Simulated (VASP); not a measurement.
# SnSe₂: convergence, change of the density on joining parts

SnSe₂, P-3m1 (no. 164), 3 atoms in the cell. PBEsol, change of the density when parts are joined; PAW potentials Sn_d, Se (PBE set). VASP 6.6.1.

Wanted: electrons moved within 0.01 per cell; change half way within 0.002 e/Å³.

Parts: the Sn atoms and the rest.

The series start from Cutoff ENCUT (eV): 500; k mesh: 6 × 6 × 4; PREC: Accurate. Each series keeps the choices made before it, and each single choice may use up half of a tolerance. Times cover all steps of a run.

## Cutoff ENCUT (eV)

| Cutoff ENCUT (eV) | Electrons moved (per cell) | Change half way, largest deviation (e/Å³) | Time (s) |
|---|---|---|---|
| 300 | 0.763 | 0.0007 | 7.4 |
| 400 | 0.763 | 0.0002 | 11 |
| 500 | 0.763 | 0.0001 | 15 |
| 700 (reference) | 0.763 | 0.0000 | 22 |

Chosen: 300, the loosest value from which every tighter one stays within half of the tolerance.

## k mesh

| k mesh | Electrons moved (per cell) | Change half way, largest deviation (e/Å³) | Time (s) |
|---|---|---|---|
| 3 × 3 × 2 | 0.854 | 0.0077 | 5.9 |
| 5 × 5 × 3 | 0.782 | 0.0004 | 6.0 |
| 6 × 6 × 4 | 0.763 | 0.0004 | 7.4 |
| 8 × 8 × 5 | 0.763 | 0.0007 | 8.4 |
| 12 × 12 × 7 (reference) | 0.761 | 0.0000 | 15 |

Chosen: 6 × 6 × 4.

## PREC

| PREC | Electrons moved (per cell) | Change half way, largest deviation (e/Å³) | Time (s) |
|---|---|---|---|
| Accurate | 0.763 | 0.0000 | 7.4 |
| Normal | 0.763 | 0.0000 | 5.0 |
| Single | 0.763 | 0.0000 | 6.1 |

Chosen: Accurate; Normal would be accurate enough too and is faster here.

## All choices together

| Input | Electrons moved (per cell) | Change half way, largest deviation (e/Å³) | Time (s) |
|---|---|---|---|
| program defaults but ENCUT = 400, k points 0.5 per Å apart (naive) | 0.791 | 0.0085 | 4.4 |
| chosen settings | 0.763 | 0.0006 | 7.4 |
| reference settings throughout | 0.761 | 0.0000 | 54 |

The tolerance is met.

Values of the reference run: Change half way: 0.09588, -0.02475, -0.02475 e/Å³.

## The input

INCAR.step1:
```
PREC = Accurate
ENCUT = 300
EDIFF = 1E-6
ISMEAR = 0
SIGMA = 0.02
LASPH = True
LREAL = False
ALGO = Normal
NELM = 120
LWAVE = False
LCHARG = True
NBANDS = 20
KPAR = 4
GGA = PS
```

INCAR.step2, as INCAR.step1 but for:
```
- SIGMA = 0.02
- NBANDS = 20
+ SIGMA = 0.05
```

KPOINTS:
```
Automatic mesh
0
Gamma
  6 6 4
  0 0 0
```

POSCAR.step1:
```
SnSe2
1.0
    3.8110000000      0.0000000000      0.0000000000
   -1.9055000000      3.3004228138      0.0000000000
    0.0000000000      0.0000000000      6.1360000000
Sn Se
1 2
Direct
    0.0000000000      0.0000000000      0.0000000000
    0.6666666667      0.3333333333      0.7510000000
    0.3333333333      0.6666666667      0.2490000000
```

POSCAR.step2:
```
Sn
1.0
    3.8110000000      0.0000000000      0.0000000000
   -1.9055000000      3.3004228138      0.0000000000
    0.0000000000      0.0000000000      6.1360000000
Sn
1
Direct
    0.0000000000      0.0000000000      0.0000000000
```

POSCAR.step3:
```
Se
1.0
    3.8110000000      0.0000000000      0.0000000000
   -1.9055000000      3.3004228138      0.0000000000
    0.0000000000      0.0000000000      6.1360000000
Se
2
Direct
    0.6666666667      0.3333333333      0.7510000000
    0.3333333333      0.6666666667      0.2490000000
```

Commands (each step's output is kept before the next begins):
```
cat potpaw_PBE.64/Sn_d/POTCAR potpaw_PBE.64/Se/POTCAR > POTCAR
cp INCAR.step1 INCAR
cp POSCAR.step1 POSCAR
mpirun -np 4 vasp_std > vasp.out
cat potpaw_PBE.64/Sn_d/POTCAR > POTCAR
rm WAVECAR CHGCAR CHG
cp INCAR.step2 INCAR
cp POSCAR.step2 POSCAR
mpirun -np 4 vasp_std > vasp.out
cat potpaw_PBE.64/Se/POTCAR > POTCAR
rm WAVECAR CHGCAR CHG
cp POSCAR.step3 POSCAR
mpirun -np 4 vasp_std > vasp.out
```

Limits: the parts are computed at the places that they have in the crystal, without relaxing.

The chosen input took VASP 6.6.1 7.4 s on 4 cores (Intel Xeon 6975P-C (Granite Rapids)), a shared host.

## An input that fails: ENCUT = 300 for the parts alone (steps 2 and 3), whose density grids then differ from the whole's

It ends without the result that was asked for.

Changes against the starting input:
```
(steps 2 and 3)
- ENCUT = 500
+ ENCUT = 300
```
